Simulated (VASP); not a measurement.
# K15EuS8 (a cell with a defect) in VASP: single point with PBE

Aim: the single point of K15EuS8 (a cell with a defect) with PBE.

Program: VASP 6.6.1. These are calculated values, not measurements. Logs are shortened: lines on timing, memory, paths and dates and some standing lists are left out, and cuts for length are marked.

**1. The cell of the first run**

The cell holds a defect, 24 atoms: a = 10.452 Å, b = 10.452 Å, c = 10.452 Å, α = 60.00°, β = 60.00°, γ = 60.00°.

**2. Single point, PBE, collinear spin, ferromagnetic start**

File INCAR:

```
SYSTEM = K15EuS8
  PREC = Accurate
  ENCUT = 520
  EDIFF = 1E-7
  ISMEAR = -1
  SIGMA = 0.01
  LREAL = Auto
  LASPH = .TRUE.
  NELM = 150
  ALGO = Normal
  ISIF = 2
  LWAVE = .FALSE.
  LCHARG = .FALSE.
  ISPIN = 2
  MAGMOM = 7 0 0 0 0 0 0 0 0 0 0 0 0 0 0 0 0 0 0 0 0 0 0 0
  LORBIT = 11
  LMAXMIX = 6
  GGA = PE
  NBANDS = 122
  NELECT = 199.0
```

File KPOINTS:

```
Automatic mesh
0
G
  2 2 2
  0 0 0
```

File POSCAR:

```
K15EuS8
1.0
    0.0000000000      7.3910000000      7.3910000000
    7.3910000000      0.0000000000      7.3910000000
    7.3910000000      7.3910000000      0.0000000000
Eu K S
1 15 8
Direct
    0.1250000000      0.1250000000      0.1250000000
    0.1293599608      0.1293599608      0.6206400392
    0.1293599608      0.6206400392      0.1293599608
    0.1293599608      0.6206400392      0.6206400392
    0.6206400392      0.1293599608      0.1293599608
    0.6206400392      0.1293599608      0.6206400392
    0.6206400392      0.6206400392      0.1293599608
    0.6250000000      0.6250000000      0.6250000000
    0.3750000000      0.3750000000      0.3750000000
    0.3822339676      0.3822339676      0.8677660324
    0.3822339676      0.8677660324      0.3822339676
    0.3822339676      0.8677660324      0.8677660324
    0.8677660324      0.3822339676      0.3822339676
    0.8677660324      0.3822339676      0.8677660324
    0.8677660324      0.8677660324      0.3822339676
    0.8750000000      0.8750000000      0.8750000000
    0.0096103770      0.0096103770      0.0096103770
    0.0096103770      0.0096103770      0.4711688690
    0.0096103770      0.4711688690      0.0096103770
   -0.0007195759      0.5002398586      0.5002398586
    0.4711688690      0.0096103770      0.0096103770
    0.5002398586     -0.0007195759      0.5002398586
    0.5002398586      0.5002398586     -0.0007195759
    0.5002398586      0.5002398586      0.5002398586
```

Potentials or basis: VASP PAW PBE potentials, release 64 (Eu, K_sv, S).

Command:

```
> cat potpaw_PBE.64/Eu/POTCAR potpaw_PBE.64/K_sv/POTCAR potpaw_PBE.64/S/POTCAR > POTCAR
> mpirun -np 1 vasp_std > vasp.out
```

OUTCAR:

```text
SYSTEM = K15EuS8
   PREC = Accurate
   ENCUT = 520
   EDIFF = 1E-7
   ISMEAR = -1
   LREAL = Auto
   LASPH = .TRUE.
   NELM = 150
   ISIF = 2
   ISPIN = 2
   LORBIT = 11
   GGA = PE
   NELECT = 199.0

 ion  position               nearest neighbor table
   1  0.125  0.125  0.125-  17 2.95  18 2.95  19 2.95  21 2.95
   2  0.129  0.129  0.621-  20 3.17  22 3.17   9 3.63  13 3.70  14 3.70  11 3.70  12 3.70  16 3.76

   3  0.129  0.621  0.129-  20 3.17  23 3.17   9 3.63  13 3.70  15 3.70  10 3.70  12 3.70  16 3.76

   4  0.129  0.621  0.621-  24 3.17  20 3.17   9 3.63  14 3.70  15 3.70  10 3.70  11 3.70  16 3.76
[... 8 lines left out ...]
                            12 3.59  13 3.59
   9  0.375  0.375  0.375-  24 3.21  22 3.21  23 3.21  20 3.21   6 3.63   7 3.63   2 3.63   3 3.63
                             4 3.63   5 3.63
  10  0.382  0.382  0.868-  23 3.14  24 3.14  19 3.20  21 3.20   8 3.59   4 3.70   5 3.70   6 3.70
                             3 3.70
  11  0.382  0.868  0.382-  22 3.14  24 3.14  18 3.20  21 3.20   8 3.59   4 3.70   5 3.70   7 3.70
                             2 3.70
  12  0.382  0.868  0.868-  22 3.14  23 3.14  17 3.20  21 3.20   8 3.59   3 3.70   6 3.70   7 3.70
                             2 3.70
  13  0.868  0.382  0.382-  20 3.14  24 3.14  18 3.20  19 3.20   8 3.59   3 3.70   6 3.70   7 3.70
                             2 3.70
  14  0.868  0.382  0.868-  20 3.14  23 3.14  17 3.20  19 3.20   8 3.59   4 3.70   5 3.70   7 3.70
                             2 3.70
  15  0.868  0.868  0.382-  20 3.14  22 3.14  17 3.20  18 3.20   8 3.59   4 3.70   5 3.70   6 3.70
                             3 3.70
  16  0.875  0.875  0.875-   2 3.76   3 3.76   4 3.76   5 3.76   6 3.76   7 3.76
  17  0.010  0.010  0.010-   1 2.95  12 3.20  14 3.20  15 3.20
  18  0.010  0.010  0.471-   1 2.95  11 3.20  13 3.20  15 3.20
  19  0.010  0.471  0.010-   1 2.95  10 3.20  13 3.20  14 3.20
  20  0.999  0.500  0.500-  13 3.14  14 3.14  15 3.14   3 3.17   2 3.17   4 3.17   8 3.19   9 3.21

  21  0.471  0.010  0.010-   1 2.95  10 3.20  11 3.20  12 3.20
  22  0.500  0.999  0.500-  11 3.14  12 3.14  15 3.14   5 3.17   2 3.17   6 3.17   8 3.19   9 3.21

  23  0.500  0.500  0.999-  10 3.14  12 3.14  14 3.14   5 3.17   3 3.17   7 3.17   8 3.19   9 3.21

  24  0.500  0.500  0.500-  10 3.14  11 3.14  13 3.14   4 3.17   6 3.17   7 3.17   8 3.19   9 3.21

  LATTYP: Found a face centered cubic cell.
 ALAT       =    14.7820000000

  Lattice vectors:

 A1 = (   0.0000000000,   7.3910000000,   7.3910000000)
 A2 = (   7.3910000000,   0.0000000000,   7.3910000000)
 A3 = (   7.3910000000,   7.3910000000,   0.0000000000)

Analysis of symmetry for initial positions (statically):
=====================================================================
 Subroutine PRICEL returns:
 Original cell was already a primitive cell.

 Routine SETGRP: Setting up the symmetry group for a
 face centered cubic supercell.

 Subroutine GETGRP returns: Found 24 space group operations
 (whereof  6 operations were pure point group operations)
 out of a pool of 48 trial point group operations.

The static configuration has the point symmetry C_3v.
 The point group associated with its full space group is T_d .

Analysis of symmetry for dynamics (positions and initial velocities):
=====================================================================
 Subroutine PRICEL returns:
 Original cell was already a primitive cell.

 Routine SETGRP: Setting up the symmetry group for a
 face centered cubic supercell.

 Subroutine GETGRP returns: Found 24 space group operations
 (whereof  6 operations were pure point group operations)
 out of a pool of 48 trial point group operations.

The dynamic configuration has the point symmetry C_3v.
 The point group associated with its full space group is T_d .

Analysis of structural, dynamic, and magnetic symmetry:
=====================================================================
 Subroutine PRICEL returns:
 Original cell was already a primitive cell.

 Routine SETGRP: Setting up the symmetry group for a
 face centered cubic supercell.

 Subroutine GETGRP returns: Found 24 space group operations
 (whereof  6 operations were pure point group operations)
 out of a pool of 48 trial point group operations.

The overall configuration has the point symmetry C_3v.
 The point group associated with its full space group is T_d .
[... 111 lines left out ...]
 SYSTEM =  K15EuS8
   PREC   = accura    normal or accurate (medium, high low for compatibility)
   ISTART =      0    job   : 0-new  1-cont  2-samecut
   ICHARG =      2    charge: 1-file 2-atom 10-const
   ISPIN  =      2    spin polarized calculation?
   LNONCOLLINEAR =      F non collinear calculations
   LSORBIT =      F    spin-orbit coupling
   LASPH  =      T    aspherical Exc in radial PAW
   ENCUT  =  520.0 eV  38.22 Ry    6.18 a.u.  19.43 19.43 19.43*2*pi/ulx,y,z
   NELM   =    150;   NELMIN=  2; NELMDL= -5     # of ELM steps
   EDIFF  = 0.1E-06   stopping-criterion for ELM
   LREAL  =      T    real-space projection
   EDIFFG = 0.1E-05   stopping-criterion for IOM
   NSW    =      0    number of steps for IOM
   IBRION =     -1    ionic relax: 0-MD 1-quasi-New 2-CG
   NFREE  =      0    steps in history (QN), initial steepest desc. (CG)
   ISIF   =      2    stress and relaxation
   ISYM   =      2    0-nonsym 1-usesym 2-fastsym
   POTIM  = 0.5000    time-step for ionic-motion
   TEBEG  =    0.0;   TEEND  =   0.0 temperature during run
   PSTRESS=    0.0 pullay stress
   NELECT =     199.0000    total number of electrons
   NUPDOWN=      -1.0000    fix difference up-down
   EMIN   =  10.00;   EMAX   =-10.00  energy-range for DOS
   EFERMI =   0.00;   METHOD = LEGACY
   ISMEAR =    -1;   SIGMA  =   0.01  broadening in eV -4-tet -1-fermi 0-gaus
   EFERMI_NEDOS =   21; number of points for ismear=-14 and -15
   IALGO  =     38    algorithm
   IMIX   =      4    mixing-type and parameters
     AMIX     =   0.40;   BMIX     =  1.00
     AMIX_MAG =   1.60;   BMIX_MAG =  1.00
  volume/ion in A,a.u.               =      33.65       227.05
  Fermi-wavevector in a.u.,A,eV,Ry     =   1.026391  1.939597 14.333433  1.053478
  Thomas-Fermi vector in A             =   2.160281
   LORBIT       =     11    0 simple, 1 ext, 2 COOP (PROOUT), +10 PAW based schemes
   GGA     = PE    functional components
   LHFCALC =     F    Hartree Fock is set to
   AEXX    =    0.0000 exact exchange contribution
   IVDW    =     0    specifies the selected vdW correction
   LEPSILON=     F    determine dielectric tensor
   LRPA    =     F    only Hartree local field effects (RPA)
 spin polarized calculation
  energy-cutoff  :      520.00
  volume of cell :      807.49
 maximum number of plane-waves:     21883
 NGX is ok and might be reduce to    80
   NGX = 39   NGY = 39   NGZ = 39

 number of electron     198.9999993 magnetization       6.9988026

 Free energy of the ion-electron system (eV)
  ---------------------------------------------------
  ext. energy  EPLUGINS =         0.00000000
  ---------------------------------------------------
  free energy    TOTEN  =       -88.00868791 eV

  energy without entropy =      -88.00858506  energy(sigma->0) =      -88.00863648

 E-fermi :   2.0019     XC(G=0):  -7.3992

 val. band max:        1.9140973585   @ k =   0.5000   0.5000   0.0000
 cond. band min:       2.0551278627   @ k =   0.0000   0.0000   0.0000
 fundamental gap:      0.1410305042
 Fermi energy:         2.0018738635

 spin component 1

 k-point     1 :       0.0000    0.0000    0.0000
  band No.  band energies     occupation
      1     -39.5233      1.00000
      2     -30.4375      1.00000
      3     -29.4657      1.00000
      4     -29.4609      1.00000
      5     -29.4609      1.00000
      6     -29.4606      1.00000
[... 331 lines left out ...]
    110       3.7696      0.00000
    111       3.7804      0.00000
 Fermi energy:         2.0018738635

 spin component 2

 k-point     1 :       0.0000    0.0000    0.0000
  band No.  band energies     occupation
      1     -36.4061      1.00000
      2     -30.4384      1.00000
      3     -29.4655      1.00000
      4     -29.4606      1.00000
      5     -29.4606      1.00000
      6     -29.4603      1.00000
[... 331 lines left out ...]
    110       5.0731      0.00000
    111       5.0731      0.00000
 [bands above 111 left out]

------------------------ aborting loop because EDIFF is reached ----------------------------------------

  FORCE on cell =-STRESS in cart. coord.  units (eV):
  Direction    XX          YY          ZZ          XY          YZ          ZX
  --------------------------------------------------------------------------------------
  -------------------------------------------------------------------------------------
  Total       -2.0305568     -2.0305568     -2.0305568     -0.0000000      0.0000000      0.0000000
  in kB       -4.0288966     -4.0288966     -4.0288966     -0.0000000      0.0000000      0.0000000
  external PRESSURE =      -4.0288966 kB  Pullay stress =       0.0000000 kB

 VOLUME and BASIS-vectors are now :
 -----------------------------------------------------------------------------
  energy-cutoff  :      520.00
  volume of cell :      807.49
      direct lattice vectors                 reciprocal lattice vectors
     0.000000000  7.391000000  7.391000000    -0.067649844  0.067649844  0.067649844
     7.391000000  0.000000000  7.391000000     0.067649844 -0.067649844  0.067649844
     7.391000000  7.391000000  0.000000000     0.067649844  0.067649844 -0.067649844

 POSITION                                       TOTAL-FORCE (eV/Angst)
 -----------------------------------------------------------------------------------
      1.84775      1.84775      1.84775        -0.000000     -0.000000     -0.000000
      5.54325      5.54325      1.91220        -0.000000     -0.000000      0.023366
      5.54325      1.91220      5.54325        -0.000000      0.023366     -0.000000
      9.17430      5.54325      5.54325        -0.023366     -0.000000     -0.000000
      1.91220      5.54325      5.54325         0.023366     -0.000000     -0.000000
      5.54325      9.17430      5.54325        -0.000000     -0.023366     -0.000000
[... 16 lines left out ...]
     11.08295     11.08295      7.39455         0.014142      0.014142     -0.014142
      7.39455      7.39455      7.39455        -0.014142     -0.014142     -0.014142
 -----------------------------------------------------------------------------------
    total drift:                                0.000001      0.000001      0.000001

  FREE ENERGIE OF THE ION-ELECTRON SYSTEM (eV)
  ---------------------------------------------------
  free  energy   TOTEN  =       -88.0086879055 eV

  energy  without entropy=      -88.0085850609  energy(sigma->0) =      -88.00863648

 total charge

# of ion       s       p       d       f       tot
--------------------------------------------------
    1        2.039   5.751   0.251   6.735  14.776
    2        1.965   5.574   0.032   0.000   7.571
    3        1.965   5.574   0.032   0.000   7.571
    4        1.965   5.574   0.032   0.000   7.571
    5        1.965   5.574   0.032   0.000   7.571
    6        1.965   5.574   0.032   0.000   7.571
[... 16 lines left out ...]
   23        1.314   2.402   0.000   0.000   3.717
   24        1.314   2.402   0.000   0.000   3.717
--------------------------------------------------
tot         42.041 108.544   0.752   6.735 158.073

 magnetization (x)

# of ion       s       p       d       f       tot
--------------------------------------------------
    1       -0.008  -0.116   0.049   6.712   6.637
    2        0.000  -0.000   0.000   0.000   0.000
    3        0.000  -0.000   0.000   0.000   0.000
    4        0.000  -0.000   0.000   0.000   0.000
    5        0.000  -0.000   0.000   0.000   0.000
    6        0.000  -0.000   0.000   0.000   0.000
[... 16 lines left out ...]
   23        0.000   0.000   0.000   0.000   0.001
   24        0.000   0.000   0.000   0.000   0.001
--------------------------------------------------
tot         -0.006  -0.175   0.051   6.712   6.582
```

Wall time 26 min (1 thread of Intel Xeon 6975P-C (Granite Rapids), shared host); peak memory 1.6 GiB.

What came out:

- Free energy: -88.0087 eV
- Largest force: 0.024 eV/Å
- Net moment: 7.00 μB per cell
- Site moments: Eu +6.64; K +0.00, -0.00; S -0.02, +0.00 μB
- Valence electrons inside the program's atomic spheres: Eu 14.78; K 7.57, 7.58, 7.55; S 3.70, 3.72

Forces on the atoms (eV/Å):
```
Eu   0.000  0.000  0.000
K    0.000  0.000  0.023
K    0.000  0.023  0.000
K   -0.023  0.000  0.000
K    0.023  0.000  0.000
K    0.000 -0.023  0.000
K    0.000  0.000 -0.023
K    0.000  0.000  0.000
K    0.000  0.000  0.000
K    0.000  0.000 -0.008
K    0.000 -0.008  0.000
K    0.008  0.000  0.000
K   -0.008  0.000  0.000
K    0.000  0.008  0.000
K    0.000  0.000  0.008
K    0.000  0.000  0.000
S    0.010  0.010  0.010
S   -0.010 -0.010  0.010
S   -0.010  0.010 -0.010
S   -0.014  0.014  0.014
S    0.010 -0.010 -0.010
S    0.014 -0.014  0.014
S    0.014  0.014 -0.014
S   -0.014 -0.014 -0.014
```

Levels at points of the mesh, in eV from the Fermi level:
Spin up:
```csv
k point,band 101,band 102,band 103,band 104,band 105,band 106
"(0.00, 0.00, 0.00)",-0.09,-0.09,-0.09,0.09,1.12,1.12
"(0.50, 0.00, 0.00)",-0.09,-0.09,-0.09,0.88,1.16,1.45
"(0.50, 0.50, 0.00)",-0.09,-0.09,-0.09,1.15,1.22,1.28
```
Spin down:
| k point | band 94 | band 95 | band 96 | band 97 | band 98 | band 99 |
| --- | --- | --- | --- | --- | --- | --- |
| (0.00, 0.00, 0.00) | -2.12 | -2.12 | -2.12 | 0.05 | 1.21 | 1.21 |
| (0.50, 0.00, 0.00) | -2.19 | -2.19 | -2.12 | 0.94 | 1.17 | 1.52 |
| (0.50, 0.50, 0.00) | -2.20 | -2.18 | -2.18 | 1.20 | 1.28 | 1.37 |

Caveat: the cell carries a net charge on a neutralising background, which shifts energy and pressure; the cell is charged against a uniform background, so pressure and absolute levels hang on convention; spin-orbit coupling is left out, which moves the levels of the heavy elements; without U or exact exchange the f levels are misplaced, which can shift volumes.
